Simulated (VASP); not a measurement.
# Al16AgH48 (a cell with a defect) in VASP: single point with HSE06

Aim: the single point of Al16AgH48 (a cell with a defect) with HSE06.

Everything below comes from runs of VASP 6.6.1. Logs are shortened: lines on timing, memory, paths and dates and some standing lists are left out, and cuts for length are marked.

## 1. The cell of the first run

The cell holds a defect, 65 atoms: a = 9.021 Å, b = 9.021 Å, c = 9.021 Å, α = 90.00°, β = 90.00°, γ = 90.00°.

## 2. Single point, HSE06, collinear spin

File POSCAR:

```
Al16AgH48
1.0
    9.0210275700      0.0000000000      0.0000000000
    0.0000000000      9.0210275700      0.0000000000
    0.0000000000      0.0000000000      9.0210275700
Al H Ag
16 48 1
Direct
    0.1280637600      0.3776521500      0.8772949600
    0.1249021200      0.8712970200      0.3783414300
    0.6230774700      0.3750614100      0.3766659000
    0.6214151600      0.8710501400      0.8784079100
    0.3742245300      0.1234006000      0.8775974300
    0.3744209500      0.6236024700      0.3773643900
    0.8735809200      0.1230265400      0.3777682300
    0.8735800600      0.6231619300      0.8779563500
    0.3746947700      0.3750657900      0.6259433800
    0.3736666500      0.8721717700      0.1287785000
    0.8735364100      0.3743992600      0.1296262000
    0.8735654000      0.8713504200      0.6265529500
    0.1280935800      0.1236753600      0.6232604100
    0.1249111400      0.6225754900      0.1296473300
    0.6213732400      0.1225814500      0.1299674400
    0.6230760600      0.6243367000      0.6259190300
   -0.0010612000     -0.0027866700      0.3113474500
   -0.0012722900      0.4971813000      0.8083522400
    0.4998797300     -0.0011220000      0.8077881400
    0.4988415900      0.4989941800      0.3062226600
    0.0005754800     -0.0018764600      0.6996122800
    0.0004909500      0.4974052500      0.2003541200
    0.4973080700     -0.0026289200      0.2008146600
    0.5007186300      0.4979141100      0.6968068700
    0.0004676200      0.3012483200      0.0028092200
    0.0004732300      0.8006103300      0.5035183700
    0.5007610000      0.3041875700      0.5031392400
    0.4973303800      0.8001646500      0.0035857300
   -0.0011863900      0.1925955100      0.5036873300
   -0.0010490100      0.6896022400      0.0037381900
    0.4997787000      0.1932189500      0.0022026600
    0.4988543700      0.6947706300      0.5019535500
    0.3059988600     -0.0018577000      0.0027947900
    0.3040777800      0.4988950100      0.5020706000
    0.8045949900      0.0006394300      0.5064350500
    0.8045438600      0.4945294300      0.0003280300
    0.1981207400     -0.0039192900      0.5017874500
    0.1981337100      0.4991179800      0.0048897500
    0.6937052600     -0.0032947700      0.0043143300
    0.6939724400      0.4991370500      0.5018507900
    0.2468109200      0.2476293200      0.9461149800
    0.2493558500      0.7476004300      0.4484647900
    0.7496838400      0.2500706300      0.4445234100
    0.7486099700      0.7482175900      0.9480392000
    0.2510546300      0.2502188600      0.5529501700
    0.2476240700      0.7488605700      0.0585588400
    0.7492594400      0.2461228800      0.0554290100
    0.7473409400      0.7492661000      0.5546448100
    0.2510123000      0.4480238400      0.7507658300
    0.2476015700      0.9424059200      0.2520574100
    0.7473425100      0.4463254700      0.2517391100
    0.7493963800      0.9455573100      0.7549264400
    0.2468633100      0.0549127700      0.7532996200
    0.2493479500      0.5524548900      0.2533684400
    0.7485752900      0.0529332100      0.2527769900
    0.7496470900      0.5564754400      0.7509047700
    0.4410878500      0.2489874800      0.7520424700
    0.4448157500      0.7482525900      0.2527031500
    0.9436434900      0.2462238400      0.2503235500
    0.9435994600      0.7506043200      0.7547230400
    0.0547674000      0.2530289800      0.7478855300
    0.0536546400      0.7480930200      0.2528376600
    0.5514345800      0.2498528700      0.2528020800
    0.5514810500      0.7482631900      0.7510950900
   -0.1104855600      0.1309946500     -0.1299581900
```

File INCAR.step1:

```
SYSTEM = Al16AgH48
PREC     = Accurate       ! precision mode
ENCUT    = 520            ! plane-wave cutoff, eV
EDIFF    = 1E-5           ! SCF threshold, eV
ISMEAR   = 0              ! smearing method
SIGMA    = 0.01           ! smearing width, eV
LREAL    = Auto         
LASPH    = .TRUE.         ! aspherical terms in the spheres
NELM     = 150            ! most SCF steps
ALGO     = Normal         ! electronic algorithm
ISIF     = 2              ! what is computed and relaxed
LWAVE    = .TRUE.         ! write WAVECAR
LCHARG   = .FALSE.        ! write CHGCAR
ISPIN    = 2              ! spin polarisation
MAGMOM   = 0.01 0 0 0 0 0.01 0 0 0 0 0.01 0.01 0.01 0 0 0 0 0 0 0 0 0 0 0 0 0 0 0 0 0 0 0 0 0 0 0 0 0 0 0 0 0 0 0 0 0 0 0 0 0 0 0 0 0 0 0 0 0 0 0 0 0 0 0 0.05 ! initial moments
LORBIT   = 11             ! projections on sites
NUPDOWN  = 1.0            ! fixed moment
LMAXMIX  = 4              ! l up to which the mixer works
GGA      = PE             ! functional
NBANDS   = 96             ! bands
LUSENCCL = .FALSE.
```

File INCAR.step2:

```
SYSTEM = Al16AgH48
PREC     = Accurate       ! precision mode
ENCUT    = 520            ! plane-wave cutoff, eV
EDIFF    = 1E-7           ! SCF threshold, eV
ISMEAR   = 0              ! smearing method
SIGMA    = 0.01           ! smearing width, eV
LREAL    = Auto         
LASPH    = .TRUE.         ! aspherical terms in the spheres
NELM     = 150            ! most SCF steps
ALGO     = Normal         ! electronic algorithm
ISIF     = 2              ! what is computed and relaxed
LWAVE    = .FALSE.        ! write WAVECAR
LCHARG   = .FALSE.        ! write CHGCAR
ISPIN    = 2              ! spin polarisation
MAGMOM   = 0.01 0 0 0 0 0.01 0 0 0 0 0.01 0.01 0.01 0 0 0 0 0 0 0 0 0 0 0 0 0 0 0 0 0 0 0 0 0 0 0 0 0 0 0 0 0 0 0 0 0 0 0 0 0 0 0 0 0 0 0 0 0 0 0 0 0 0 0 0.05 ! initial moments
LORBIT   = 11             ! projections on sites
NUPDOWN  = 1.0            ! fixed moment
LMAXMIX  = 4              ! l up to which the mixer works
GGA      = PE             ! functional
LHFCALC  = .TRUE.         ! exact exchange
HFSCREEN = 0.2079         ! screening, 1/A
PRECFOCK = Fast         
ISTART   = 1            
NBANDS   = 96             ! bands
LUSENCCL = .FALSE.
```

File KPOINTS:

```
regular mesh
0
G
  1 1 1
  0 0 0
```

Potentials or basis: VASP PAW PBE potentials, release 64 (Al, H, Ag).

On the command line:

```bash
> cat potpaw_PBE.64/Al/POTCAR potpaw_PBE.64/H/POTCAR potpaw_PBE.64/Ag/POTCAR > POTCAR
> cp INCAR.step1 INCAR
> mpirun -np 1 vasp_gam > vasp.out
> cp INCAR.step2 INCAR
> mpirun -np 1 vasp_gam > vasp.out
```

OUTCAR:

```text
SYSTEM = Al16AgH48
   PREC = Accurate
   ENCUT = 520
   EDIFF = 1E-7
   ISMEAR = 0
   LREAL = Auto
   LASPH = .TRUE.
   NELM = 150
   ISIF = 2
   ISPIN = 2
   LORBIT = 11
   NUPDOWN = 1.0
   GGA = PE
   LHFCALC = .TRUE.
   HFSCREEN = 0.2079
   PRECFOCK = Fast
   ISTART = 1

 ion  position               nearest neighbor table
   1  0.128  0.378  0.877-  41 1.71  18 1.71  38 1.71  49 1.71  61 1.75  25 1.76  65 3.10  14 3.17
                             9 3.18   8 3.19   5 3.19  11 3.23  13 3.24
   2  0.125  0.871  0.378-  42 1.70  62 1.71  50 1.71  26 1.72  37 1.72  17 1.72   6 3.17  13 3.17
                            14 3.17  10 3.18  12 3.19   7 3.21
   3  0.623  0.375  0.377-  20 1.71  27 1.71  40 1.71  51 1.71  63 1.72  43 1.72   6 3.17  11 3.17
                             9 3.17  16 3.18  15 3.18   7 3.21
   4  0.621  0.871  0.878-  28 1.71  19 1.71  44 1.71  64 1.72  39 1.73  52 1.74  10 3.18  16 3.18
                             5 3.19   8 3.19  15 3.21  12 3.21  65 3.37
   5  0.374  0.123  0.878-  57 1.71  33 1.71  31 1.72  19 1.72  53 1.72  41 1.72  15 3.19   4 3.19
                             1 3.19  13 3.19  10 3.20   9 3.21
   6  0.374  0.624  0.377-  58 1.71  34 1.71  20 1.71  32 1.71  42 1.71  54 1.71   9 3.17  10 3.17
                             3 3.17  16 3.17   2 3.17  14 3.17
   7  0.874  0.123  0.378-  43 1.71  17 1.71  55 1.72  35 1.72  59 1.72  29 1.72  11 3.19  15 3.19
                            13 3.19  12 3.19   3 3.21   2 3.21
   8  0.874  0.623  0.878-  56 1.71  30 1.71  44 1.72  36 1.72  60 1.72  18 1.72  12 3.19   4 3.19
                             1 3.19  11 3.19  16 3.21  14 3.21
   9  0.375  0.375  0.626-  34 1.70  24 1.71  27 1.71  49 1.72  45 1.72  57 1.72   6 3.17  16 3.17
[... 57 lines left out ...]
  59  0.944  0.246  0.250-  11 1.71   7 1.72
  60  0.944  0.751  0.755-  12 1.71   8 1.72
  61  0.055  0.253  0.748-  13 1.75   1 1.75  65 2.16
  62  0.054  0.748  0.253-   2 1.71  14 1.71
  63  0.551  0.250  0.253-   3 1.72  15 1.72
  64  0.551  0.748  0.751-  16 1.72   4 1.72
  65  0.890  0.131  0.870-  61 2.16  25 2.19  21 2.19   1 3.10  13 3.10  11 3.21  12 3.21   4 3.37
                            15 3.37

  LATTYP: Found a simple cubic cell.
 ALAT       =     9.0210275700

  Lattice vectors:

 A1 = (   9.0210275700,   0.0000000000,   0.0000000000)
 A2 = (   0.0000000000,   9.0210275700,   0.0000000000)
 A3 = (   0.0000000000,   0.0000000000,   9.0210275700)

Analysis of symmetry for initial positions (statically):
=====================================================================
 Subroutine PRICEL returns:
 Original cell was already a primitive cell.

 Routine SETGRP: Setting up the symmetry group for a
 simple cubic supercell.

 Subroutine GETGRP returns: Found  1 space group operations
 (whereof  1 operations were pure point group operations)
 out of a pool of 48 trial point group operations.

The static configuration has the point symmetry C_1 .

Analysis of symmetry for dynamics (positions and initial velocities):
=====================================================================
 Subroutine PRICEL returns:
 Original cell was already a primitive cell.

 Routine SETGRP: Setting up the symmetry group for a
 simple cubic supercell.

 Subroutine GETGRP returns: Found  1 space group operations
 (whereof  1 operations were pure point group operations)
 out of a pool of 48 trial point group operations.

The dynamic configuration has the point symmetry C_1 .

Analysis of structural, dynamic, and magnetic symmetry:
[... 246 lines left out ...]
   HFSCREEN=    0.2079 screening length (either q_TF or 0.3 A-1)
   HFSCREENC=   0.2079 screening length for correlation (either q_TF or 0.3 A-1)
   ENCUTFOCK=  -1.0 apply spherical cutoff to Coloumb kernel
   IVDW    =     0    specifies the selected vdW correction
   LEPSILON=     F    determine dielectric tensor
   LRPA    =     F    only Hartree local field effects (RPA)
 spin polarized calculation
 Gauss-broadening in eV      SIGMA  =   0.01
  energy-cutoff  :      520.00
  volume of cell :      734.12
 maximum number of plane-waves:      9919
 NGX is ok and might be reduce to    70
  NGX = 36; NGY = 36; NGZ = 36

 number of electron     107.0000000 magnetization       1.0000000

 Free energy of the ion-electron system (eV)
  ---------------------------------------------------
  ext. energy  EPLUGINS =         0.00000000
  ---------------------------------------------------
  free energy    TOTEN  =      -255.43902910 eV

  energy without entropy =     -255.43902910  energy(sigma->0) =     -255.43902910

 E-fermi :  -0.5576     XC(G=0):  -6.1772

 val. band max:        2.1486233903   @ k =   0.0000   0.0000   0.0000
 cond. band min:       2.9153561619   @ k =   0.0000   0.0000   0.0000
 fundamental gap:      0.7667327717
 Fermi energy:         2.2360287778

 spin component 1

 k-point     1 :       0.0000    0.0000    0.0000
  band No.  band energies     occupation
      1     -10.6176      1.00000
      2      -9.3030      1.00000
      3      -9.2625      1.00000
      4      -9.2457      1.00000
      5      -9.1964      1.00000
      6      -9.1960      1.00000
[... 57 lines left out ...]
     64       5.2404      0.00000
     65       5.6997      0.00000
 Fermi energy:        -0.5576494932

 spin component 2

 k-point     1 :       0.0000    0.0000    0.0000
  band No.  band energies     occupation
      1     -10.5720      1.00000
      2      -9.2529      1.00000
      3      -9.2059      1.00000
      4      -9.1975      1.00000
      5      -9.1642      1.00000
      6      -9.1631      1.00000
[... 57 lines left out ...]
     64       5.3883      0.00000
     65       5.7932      0.00000
 [bands above 65 left out]

------------------------ aborting loop because EDIFF is reached ----------------------------------------

  FORCE on cell =-STRESS in cart. coord.  units (eV):
  Direction    XX          YY          ZZ          XY          YZ          ZX
  --------------------------------------------------------------------------------------
  -------------------------------------------------------------------------------------
  Total       -1.5163062     -1.6003202     -1.6173454      0.5681470      0.5399334     -0.5716065
  in kB       -3.3092491     -3.4926048     -3.5297613      1.2399475      1.1783728     -1.2474976
  external PRESSURE =      -3.4438718 kB  Pullay stress =       0.0000000 kB

 VOLUME and BASIS-vectors are now :
 -----------------------------------------------------------------------------
  energy-cutoff  :      520.00
  volume of cell :      734.12
      direct lattice vectors                 reciprocal lattice vectors
     9.021027570  0.000000000  0.000000000     0.110852117  0.000000000  0.000000000
     0.000000000  9.021027570  0.000000000     0.000000000  0.110852117  0.000000000
     0.000000000  0.000000000  9.021027570     0.000000000  0.000000000  0.110852117

 POSITION                                       TOTAL-FORCE (eV/Angst)
 -----------------------------------------------------------------------------------
      1.15527      3.40681      7.91410         0.043085      0.049006      0.006044
      1.12675      7.85999      3.41303        -0.014450      0.008913     -0.000457
      5.62080      3.38344      3.39791         0.009652     -0.011301      0.001665
      5.60580      7.85777      7.92414        -0.018203     -0.026553      0.001449
      3.37589      1.11320      7.91683         0.002524     -0.001653      0.001083
      3.37766      5.62554      3.40421        -0.001819     -0.001786      0.001103
[... 57 lines left out ...]
      4.97493      6.75010      6.77565         0.075668      0.003615      0.006519
      8.02433      1.18171      7.84867        -0.103098     -0.052597      0.052697
 -----------------------------------------------------------------------------------
    total drift:                                0.035589      0.055663     -0.101408

  FREE ENERGIE OF THE ION-ELECTRON SYSTEM (eV)
  ---------------------------------------------------
  free  energy   TOTEN  =      -255.4390290976 eV

  energy  without entropy=     -255.4390290976  energy(sigma->0) =     -255.43902910

 total charge

# of ion       s       p       d       tot
------------------------------------------
    1        0.394   0.394   0.000   0.788
    2        0.386   0.403   0.000   0.789
    3        0.386   0.403   0.000   0.789
    4        0.393   0.394   0.000   0.787
    5        0.388   0.397   0.000   0.785
    6        0.398   0.399   0.000   0.797
[... 57 lines left out ...]
   64        0.604   0.005   0.000   0.609
   65        0.391   0.117   9.342   9.850
--------------------------------------------------
tot         35.596   6.753   9.342  51.691

 magnetization (x)

# of ion       s       p       d       tot
------------------------------------------
    1        0.014   0.001   0.000   0.014
    2        0.001   0.003   0.000   0.004
    3        0.000   0.003   0.000   0.004
    4        0.011   0.000   0.000   0.012
    5        0.003  -0.000   0.000   0.003
    6        0.016   0.001   0.000   0.017
[... 57 lines left out ...]
   64        0.001   0.000   0.000   0.001
   65        0.244   0.005  -0.010   0.239
--------------------------------------------------
tot          0.339   0.045  -0.010   0.374
```

Wall time 5.2 min (1 × NVIDIA H100 80GB with 1 thread of AMD EPYC 7R13 (Zen 3), shared host); peak memory 1.6 GiB.

What came out:

```
Free energy                                           : -255.4390 eV
Pressure                                              : -0.3 GPa
Largest force                                         : 0.185 eV/Å
Net moment                                            : 1.00 μB per cell
Site moments                                          : Al +0.01, +0.00, +0.02 (each value once); H +0.00, -0.00 (each value once); Ag +0.24 μB
Valence electrons inside the program's atomic spheres : Al 0.79, 0.80 (each value once); H 0.61, 0.60 (each value once); Ag 9.85
```

Forces on the atoms (eV/Å):
```
Al   0.043  0.049  0.006
Al  -0.014  0.009  0.000
Al   0.010 -0.011  0.002
Al  -0.018 -0.027  0.001
Al   0.003 -0.002  0.001
Al  -0.002 -0.002  0.001
Al   0.003 -0.004 -0.001
Al   0.001  0.003  0.003
Al   0.003 -0.012  0.008
Al  -0.003  0.009 -0.008
Al  -0.002  0.030  0.035
Al  -0.003 -0.034 -0.029
Al   0.044 -0.005 -0.049
Al  -0.013  0.002 -0.007
Al  -0.019 -0.001  0.023
Al   0.011  0.000  0.011
H   -0.001  0.000  0.073
H    0.008  0.013  0.072
H   -0.010  0.000  0.074
H   -0.002  0.003  0.085
H    0.039 -0.036 -0.176
H   -0.008 -0.003 -0.077
H    0.007  0.006 -0.078
H   -0.004  0.005 -0.081
H    0.041  0.178  0.035
H   -0.007  0.077  0.003
H   -0.004  0.081 -0.005
H    0.007  0.079 -0.006
H    0.007 -0.072 -0.013
H    0.000 -0.074  0.000
H   -0.010 -0.075 -0.001
H   -0.003 -0.086 -0.003
H    0.076  0.000  0.000
H    0.085  0.004 -0.004
H    0.072 -0.007 -0.017
H    0.073  0.016  0.008
H   -0.078  0.015  0.009
H   -0.080 -0.009 -0.016
H   -0.138 -0.018  0.018
H   -0.081  0.002 -0.002
H    0.014  0.007 -0.073
H    0.003 -0.001 -0.085
H   -0.003 -0.003 -0.075
H    0.001 -0.006 -0.075
H   -0.011 -0.011  0.081
H    0.004 -0.002  0.079
H   -0.030  0.039  0.163
H    0.010  0.004  0.078
H   -0.011 -0.082  0.011
H    0.004 -0.080  0.002
H    0.011 -0.079 -0.005
H   -0.031 -0.162 -0.040
H    0.014  0.072 -0.007
H    0.003  0.086  0.002
H    0.001  0.075  0.006
H   -0.003  0.074  0.003
H   -0.071  0.002 -0.002
H   -0.086 -0.003  0.003
H   -0.076  0.006  0.013
H   -0.074 -0.013 -0.005
H    0.171  0.030 -0.028
H    0.082 -0.002  0.002
H    0.076 -0.007 -0.004
H    0.076  0.004  0.007
Ag  -0.103 -0.053  0.053
```

Stress tensor (GPa, compression positive):
```
-0.33  0.12 -0.12
 0.12 -0.35  0.12
-0.12  0.12 -0.35
```

Caveat: the k points lie up to 0.70 Å⁻¹ apart; the PAW data sets were made with another functional, which shifts forces and pressure a little; the total moment is fixed, so each spin has its own Fermi level and the state may be an excited one.
